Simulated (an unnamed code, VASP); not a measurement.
# Sr2Fe2S2OF2: VASP beside the unnamed code

Wanted: the spread between two codes on one cell, functional and k mesh.

Program: the unnamed code. Level of theory: plane waves, with VASP 6.6.1 beside it; single point at LDA, single point at PBE and single point at PBEsol. Results are calculated unless marked as measured.

## (1) Starting point

The structure is tetragonal, space group I4/mmm (No. 139). The conventional cell has a = 4.040 Å, b = 4.040 Å, c = 17.998 Å, α = 90.00°, β = 90.00°, γ = 90.00°. Nearest to Sr lie 4 F at 2.47 Å and 1 O at 3.08 Å and 4 S at 3.18 Å. Nearest to Fe lie 2 O at 2.02 Å and 4 S at 2.63 Å. S has 4 Fe at 2.63 Å and 4 Sr at 3.18 Å nearest. Nearest to F lie 4 Sr at 2.47 Å. Nearest to O lie 4 Fe at 2.02 Å and 2 Sr at 3.08 Å. Farther neighbours and most contacts between anions are not listed.

As a file:

```cif
data_structure
_symmetry_space_group_name_H-M 'P 1'
_symmetry_Int_Tables_number 1
_cell_length_a 9.4415
_cell_length_b 9.4415
_cell_length_c 9.4415
_cell_angle_alpha 155.292
_cell_angle_beta 155.292
_cell_angle_gamma 35.224
_cell_volume 146.88
loop_
_atom_site_label
_atom_site_type_symbol
_atom_site_fract_x
_atom_site_fract_y
_atom_site_fract_z
_atom_site_occupancy
Sr1 Sr 0.32900 0.32900 0.00000 1
Sr2 Sr 0.67100 0.67100 0.00000 1
Fe3 Fe 0.50000 0.00000 0.50000 1
Fe4 Fe 0.00000 0.50000 0.50000 1
S5 S 0.90619 0.90619 0.00000 1
S6 S 0.09381 0.09381 0.00000 1
F7 F 0.75000 0.25000 0.50000 1
F8 F 0.25000 0.75000 0.50000 1
O9 O 0.50000 0.50000 0.00000 1
```

## (2) the unnamed code: single point, LDA

The unnamed code runs on its default PAW (the set named soft_2) files.

A single point gives forces, pressure and levels at one fixed geometry, so differences don't come from the geometry; what else differs is listed under the comparison.

Contents of input.yaml:

```yaml
crystal:
  lattice:
    - [-2.02, 2.02, 8.999]
    - [2.02, -2.02, 8.999]
    - [2.02, 2.02, -8.999]
  atoms:
    - { symbol: Sr, position: [0.329, 0.329, 0.0] }
    - { symbol: Sr, position: [0.671, 0.671, 0.0] }
    - { symbol: Fe, position: [0.5, 0.0, 0.5], spin: 3.0 }
    - { symbol: Fe, position: [0.0, 0.5, 0.5], spin: -3.0 }
    - { symbol: S, position: [0.90619, 0.90619, 0.0] }
    - { symbol: S, position: [0.09381, 0.09381, 0.0] }
    - { symbol: F, position: [0.75, 0.25, 0.5] }
    - { symbol: F, position: [0.25, 0.75, 0.5] }
    - { symbol: O, position: [0.5, 0.5, 0.0] }
hamiltonian:
  xc: lda
  pseudopotentials: { kind: paw }
magnetization:
  spin_polarized: true
kpoints:
  mp_grid: { grid: [10, 10, 10] }
scf:
  occupations: { method: methfessel_paxton, width: 0.15 }
  n_extra_bands: 11
output:
  forces: true
  stress: true
  eigenvalues: true
```

The run is started by

```bash
$ dft run input.yaml --threads 4 --pin off --max-ram 9216MiB --backend cpu --events-out ev --progress --plain --runs-dir out
```

Numbers of over 12 decimals in the logs are rounded to 6 here.

The log of the run:

```text
basis.fft_grid_basis auto: the FFT boxes are laid along the combinations [[1, 0, 1], [0, 1, 1], [0, 0, 1]] of the cell's own vectors, 4.040, 4.040 and 9.442 Å long. The dense box has 30×30×64 points. Along the cell's own vectors, as sized, it would have 64×64×64, 4.55 times as many. Of the 8 symmetry operations that the crystal satisfies within crystal.symmetry.tolerance (time reversal apart; of a slab, those that ke [...]
scf.n_extra_bands = 11 over 42 filled bands (N_el = 84.0): the run solves 53 bands
Engine: dft, aarch64-unknown-linux-gnu
Pseudopotentials: kind: paw
Pseudopotential: Sr, paw, valence charge 10, recommended cutoff 420 eV (normal), Sr.paw
Pseudopotential: Fe, paw, valence charge 16, recommended cutoff 420 eV (normal), Fe.paw
Pseudopotential: S, paw, valence charge 6, recommended cutoff 420 eV (normal), S.paw
Pseudopotential: F, paw, valence charge 7, recommended cutoff 420 eV (normal), F.paw
Pseudopotential: O, paw, valence charge 6, recommended cutoff 420 eV (normal), O.paw
Functional definition: SPW92
  exchange = slater_x
  correlation = pw_c
Crystal: 9 atoms, lattice volume = 146.878 Å³
Basis set: ecut = 420 eV, 2899 PW (Γ), FFT grids on a1+a3, a2+a3, a3
Bands: 53, of which v1, the nominal top of the filled ones, is band 42 counted from 1 (41 counted from 0)
Symmetry: 8 space group operations
Space group: Immm (ITA 71), of the structure as read, at distance tolerance 5.3e-5 Å
Magnetic group: BNS 139.535 (UNI 1195), of the structure as read, at distance tolerance 5.3e-5 Å
k-points: 171 of 1000
Non-local potential: Sr, projectors of the file, l = 0: 3, l = 1: 2, l = 2: 2
Non-local potential: Fe, projectors of the file, l = 0: 3, l = 1: 2, l = 2: 3, l = 3: 1
Non-local potential: S, projectors of the file, l = 0: 2, l = 1: 2, l = 2: 2
Non-local potential: F, projectors of the file, l = 0: 2, l = 1: 2, l = 2: 1
Non-local potential: O, projectors of the file, l = 0: 2, l = 1: 2, l = 2: 1
PAW form: soft (Blöchl's): semilocal exchange-correlation on the pseudo side does not see the compensation charge
PAW frozen core: Sr, regenerated for the run's functional, and the local potential with it (the file was generated under x = pbe(κ = 0.804, μ = 0.219515), c = pbe(β = 0.066725))
PAW frozen core: Fe, regenerated for the run's functional, and the local potential with it (the file was generated under x = pbe(κ = 0.804, μ = 0.219515), c = pbe(β = 0.066725))
PAW frozen core: S, regenerated for the run's functional, and the local potential with it (the file was generated under x = pbe(κ = 0.804, μ = 0.219515), c = pbe(β = 0.066725))
PAW frozen core: F, regenerated for the run's functional, and the local potential with it (the file was generated under x = pbe(κ = 0.804, μ = 0.219515), c = pbe(β = 0.066725))
PAW frozen core: O, regenerated for the run's functional, and the local potential with it (the file was generated under x = pbe(κ = 0.804, μ = 0.219515), c = pbe(β = 0.066725))
PAW one-centre angular grid: Sr, 110 points (default); XC on 64 Gauss nodes
PAW one-centre angular grid: Fe, 590 points (default); XC on 64 Gauss nodes
PAW one-centre angular grid: S, 110 points (default); XC on 64 Gauss nodes
PAW one-centre angular grid: F, 110 points (default); XC on 64 Gauss nodes
PAW one-centre angular grid: O, 110 points (default); XC on 64 Gauss nodes
Initial density: superposition of atomic densities (chi_scale 0.1, normalization cell, long waves 97 % of neutral atoms (reshape's long-wave potential 1.97 eV rms, cloud 2.61 Å wide))
Starting moments: Σ|m| = 6 μB on 2 of 9 sites
Starting magnetic order: altermagnet, d-wave, planar spin-momentum locking; spin-degenerate planes through Γ normal to [1 -1 0], [1 1 2] of the run's lattice
Initial wavefunctions: pseudopotential atomic-orbital guess
Functional: x = slater, c = lda
SCF iter   1: F=—  HF=-19632.965519 eV  |F-HF|=—  |Δ(HF+E_count)|=         —  Δρ=1.84e-1 (↑1.84e-1 ↓1.84e-1)  dr2=3.32e2  dr2_m=1.37e0  M=0.001 μB ∫|m|=4.278 μB  β_m=0.30  ethr=3.10e-3  ⟨swp⟩=10.4  Hψ=89404  notcnv=0
Mixer restart at iter 1: flushing history
preconditioner: auto → Kerker (q_TF=auto, 2.486 Å⁻¹)  [metal: Δε(μ)=0.001 eV  Ē_g=10.598 eV  σ=0.150 eV  W_gap=0.00  n_scr=42 (ndim 8)  ℏωp=24.5 eV  f_vac=0.000  D(μ)=9.07/eV (n_scr^D=80)]
spin=Collinear: Kerker preconditioning applied to the charge; magnetization (m = ρ↑ − ρ↓) channel mixes plain (no charge-response kernel on spin).
SCF iter   2: F=—  HF=-19623.093564 eV  |F-HF|=—  |Δ(HF+E_count)|=    9.87e0  Δρ=4.27e-2 (↑4.27e-2 ↓4.26e-2)  dr2=6.90e0  dr2_m=3.74e-1  M=-0.001 μB ∫|m|=6.065 μB  β_m=0.29  ethr=3.10e-3  ⟨swp⟩=5.0  Hψ=55949  notcnv=0  defer=942
SCF iter   3: F=—  HF=-19621.814712 eV  |F-HF|=—  |Δ(HF+E_count)|=    1.28e0  Δρ=2.68e-2 (↑2.68e-2 ↓2.68e-2)  dr2=4.05e0  dr2_m=3.75e-1  M=-0.000 μB ∫|m|=6.192 μB  β_m=0.55  ethr=3.10e-3  ⟨swp⟩=2.2  Hψ=32482  notcnv=0  defer=1378
SCF iter   4: F=—  HF=-19621.521622 eV  |F-HF|=—  |Δ(HF+E_count)|=   2.93e-1  Δρ=1.55e-2 (↑1.55e-2 ↓1.55e-2)  dr2=2.82e0  dr2_m=1.84e-2  M=-0.001 μB ∫|m|=6.352 μB  β_m=0.51  ethr=3.10e-3  ⟨swp⟩=2.1  Hψ=33920  notcnv=0  defer=1366
[...]
SCF iter   8: F=—  HF=-19620.597939 eV  |F-HF|=—  |Δ(HF+E_count)|=   1.40e-1  Δρ=4.81e-3 (↑4.77e-3 ↓4.81e-3)  dr2=4.28e-1  dr2_m=1.63e-3  M=-0.002 μB ∫|m|=6.542 μB  β_m=0.53  ethr=1.08e-3  ⟨swp⟩=3.1  Hψ=23296  notcnv=0  defer=1270
SCF iter   9: F=—  HF=-19620.499667 eV  |F-HF|=—  |Δ(HF+E_count)|=   9.83e-2  Δρ=1.85e-3 (↑1.83e-3 ↓1.85e-3)  dr2=7.34e-2  dr2_m=1.05e-4  M=0.003 μB ∫|m|=6.580 μB  β_m=0.73  ethr=5.10e-4  ⟨swp⟩=3.3  Hψ=27737  notcnv=0  defer=1295
[...]
Mixer restart at iter 14: flushing history
iteration 14: the input's own smearing fills from here on; a Gaussian of 0.15 eV has filled iterations ahead of it
SCF iter  15: F=—  HF=-19620.433539 eV  |F-HF|=—  |Δ(HF+E_count)|=   9.22e-5  S|Δr|=    0.00e0  Δρ=7.77e-4 (↑6.41e-4 ↓7.77e-4)  dr2=1.80e-3  dr2_m=2.86e-4  M=-0.020 μB ∫|m|=6.614 μB  β_m=0.73  ethr=1.11e-7  ⟨swp⟩=2.2  Hψ=31795  notcnv=0  defer=1286
SCF iter  16: F=—  HF=-19620.436949 eV  |F-HF|=—  |Δ(HF+E_count)|=   3.41e-3  S|Δr|=    0.00e0  Δρ=6.95e-3 (↑6.52e-3 ↓6.95e-3)  dr2=1.72e-1  dr2_m=2.75e-2  M=0.210 μB ∫|m|=6.621 μB  β_m=0.40  ethr=1.11e-7  ⟨swp⟩=3.0  Hψ=35732  notcnv=0  defer=1284  recentre
SCF iter  17: F=—  HF=-19620.433479 eV  |F-HF|=—  |Δ(HF+E_count)|=   3.47e-3  S|Δr|=    0.00e0  Δρ=4.90e-4 (↑4.90e-4 ↓2.57e-4)  dr2=5.68e-4  dr2_m=9.39e-5  M=-0.011 μB ∫|m|=6.618 μB  β_m=0.37  ethr=1.11e-7  ⟨swp⟩=3.0  Hψ=35110  notcnv=0  defer=1280
SCF iter  18: F=—  HF=-19620.433460 eV  |F-HF|=—  |Δ(HF+E_count)|=   1.89e-5  S|Δr|=    0.00e0  Δρ=8.79e-5 (↑8.42e-5 ↓8.79e-5)  dr2=2.79e-5  dr2_m=4.24e-6  M=0.000 μB ∫|m|=6.617 μB  β_m=0.45  ethr=1.11e-7  ⟨swp⟩=2.0  Hψ=22326  notcnv=0  defer=1280
SCF iter  19: F=—  HF=-19620.433455 eV  |F-HF|=—  |Δ(HF+E_count)|=   5.28e-6  S|Δr|=    0.00e0  Δρ=3.23e-5 (↑3.23e-5 ↓3.08e-5)  dr2=7.81e-6  dr2_m=4.43e-7  M=-0.000 μB ∫|m|=6.617 μB  β_m=0.54  ethr=3.32e-8  ⟨swp⟩=2.0  Hψ=20190  notcnv=0  defer=1280
SCF iter  20: F=—  HF=-19620.433454 eV  |F-HF|=—  |Δ(HF+E_count)|=   8.90e-7  S|Δr|=    0.00e0  Δρ=1.51e-5 (↑1.51e-5 ↓1.49e-5)  dr2=3.41e-6  dr2_m=1.21e-7  M=0.000 μB ∫|m|=6.617 μB  β_m=0.65  ethr=9.30e-9  ⟨swp⟩=1.1  Hψ=16875  notcnv=0  defer=1280
SCF iter  21: F=—  HF=-19620.433453 eV  |F-HF|=—  |Δ(HF+E_count)|=   4.11e-7  S|Δr|=    0.00e0  Δρ=7.11e-6 (↑6.87e-6 ↓7.11e-6)  dr2=1.25e-6  dr2_m=1.57e-8  M=0.000 μB ∫|m|=6.617 μB  β_m=0.83  ethr=4.06e-9  ⟨swp⟩=1.5  Hψ=17398  notcnv=0  defer=1280
SCF iter  22: F=—  HF=-19620.433453 eV  |F-HF|=—  |Δ(HF+E_count)|=   2.04e-7  S|Δr|=    0.00e0  Δρ=5.65e-6 (↑4.49e-6 ↓5.65e-6)  dr2=3.27e-7  dr2_m=1.20e-8  M=-0.000 μB ∫|m|=6.617 μB  β_m=0.86  ethr=1.48e-9  ⟨swp⟩=2.0  Hψ=18904  notcnv=0  defer=1280
SCF iter  23: F=-19620.433453 eV  HF=-19620.433453 eV  |F-HF|=6.31e-8  |Δ(HF+E_count)|=   5.62e-8  S|Δr|=    0.00e0  Δρ=3.78e-6 (↑3.42e-6 ↓3.78e-6)  dr2=8.15e-8  dr2_m=8.90e-10  M=-0.000 μB ∫|m|=6.617 μB  ethr=1.19e-10  ⟨swp⟩=14.2  Hψ=98363  notcnv=0
SCF 1 converged in 23 iterations: F = -19620.433453 eV  dr2 = 8.15e-8
  greatest PAW one-centre occupation: 1.005 electrons in one spin orbital (limit 2), on the Fe atom at site 3 (counted from 0), in its partial waves of l = 1
this state was not tested for a lower state beside it, because cold or Methfessel-Paxton smearing, or corrected tetrahedra, fill the levels in a way that the test cannot read (fill_not_monotonic; see scf.lower_state_search)
SCF converged after 23 iterations
Magnetization: -0.0000 μB (42.0000 up, 42.0000 down)
Absolute magnetization: 6.6194 μB (∫|ρ↑−ρ↓|, with the PAW one-centre terms)
Spin contamination: 3.2981 ħ² per cell (⟨S²⟩ above its minimum at these occupations)
Per-site moments (μB) at R_I (Å): [(-1.2661574443137867e-8, 1.018970), (-1.2661574292168088e-8, 1.018970), (2.874588, 0.83325), (-2.874597, 0.83325), (-8.485598615983912e-8, 1.085986), (-8.485598630015881e-8, 1.085986), (5.2366961605341765e-9, 1.018970), (5.236696091659833e-9, 1.018970), (2.9563288926822776e-7, 0.83325)]
Free energy (F): -19620.433453 eV
Harris-Foulkes:  -19620.433453 eV  (|F-HF|=6.31e-8)
Internal energy: -19620.418175 eV  (E = F + TS)
E sigma→0 (E₀):  -19620.429633 eV
Entropy (-TS):   -0.015278 eV (-1.698 meV/atom)
Fermi energy:    9.526751 eV
--- Per-component energies (eV) ---
  E_band       = -879.124561
  E_kinetic    = 1975.127263
  E_local      = -10449.826840  (includes V_loc(G=0)·N_el)
  E_nonlocal   = 1134.524997
  E_hartree    = 4213.266950
  E_xc         = -993.472986
  E_vxc        = -1091.018217  (∫ρ·V_xc dr)
  E_paw        = -9471.374907  (= ΣΔE_a)
  E_vpaw       = -874.470185  (= ΣTr[D̂ρ^β])
  E_aug_tail   = 0.007822  (compensation charges beyond the density's cutoff)
  E_ewald      = -6030.691638
  E_core_change = 2.021162  (= ΣΔE_core)
  E_smearing   = -0.015278  (= −TS)
  E_closure    = 0.000000  (closes the sum)
  Σ components = -19620.433453   (vs F -19620.433453, Δ=0.00e0)
--- Forces (eV/Å), atoms counted from 1 ---
  atom   1  Sr     0.00000000     0.00000000    -0.06641864
  atom   2  Sr     0.00000000     0.00000000     0.06641864
  atom   3  Fe     0.00000000     0.00000000    -0.00000000
  atom   4  Fe     0.00000000     0.00000000     0.00000000
  atom   5  S      0.00000000     0.00000000     0.53732102
  atom   6  S      0.00000000     0.00000000    -0.53732102
  atom   7  F      0.00000000     0.00000000     0.00000031
  atom   8  F      0.00000000     0.00000000    -0.00000031
  atom   9  O      0.00000000     0.00000000    -0.00000000
  max |Σ_I F_I| component: 2.52e-29 eV/Å
--- Stress (GPa, compression-positive) ---
      -10.728551       0.000000       0.000000
        0.000000     -10.728547       0.000000
        0.000000       0.000000      -6.924241
  P = ⅓ Tr σ = -9.4604 GPa (-94.604 kbar)
--- Band table (eV; the first three rows and the last of 342) ---
  k-point 0 ↑: bands = [... 38 lower, 7.5244, 7.6231, 8.6368, 9.1347, 9.6063, 9.7312, 10.3210, 10.8038, ... 7 higher]
  k-point 1 ↑: bands = [... 38 lower, 7.6231, 7.8557, 8.5523, 9.2711, 9.6192, 9.6540, 10.4782, 10.6213, ... 7 higher]
  k-point 2 ↑: bands = [... 38 lower, 7.5010, 8.3592, 8.3717, 9.4888, 9.6909, 9.7058, 10.4863, 10.8416, ... 7 higher]
  k-point 170 ↓: bands = [... 38 lower, 7.2608, 7.5672, 8.6518, 9.0911, 9.6063, 9.7345, 10.3514, 10.8152, ... 7 higher]
```

The job ended after 81 s (4 threads of Arm Neoverse V2, shared host; peak memory 1.8 GiB; 5.3 min of CPU time).

Reading the cycles: dr2 is the Hartree energy of the density residual (eV), the measure of convergence; HF is the Harris–Foulkes estimate of the energy, which meets the free energy F at convergence.

The run ends at a pressure of -9.46 GPa, with forces up to 0.54 eV/Å.

(Part 1 of 3 ends here.)

[Lines on the potential files, build, host, timing and source positions are cut from VASP's logs without a mark.]

[Logs are printed without paths, hosts, clocks, repeated set-up lines and the standing remarks that a program may print on its own settings, such as how far it seeks lower states.]

[Hosts, paths, dates, database ids (printed as entryN), source tags and the programs' standing remarks are cut or masked in the printed files.]
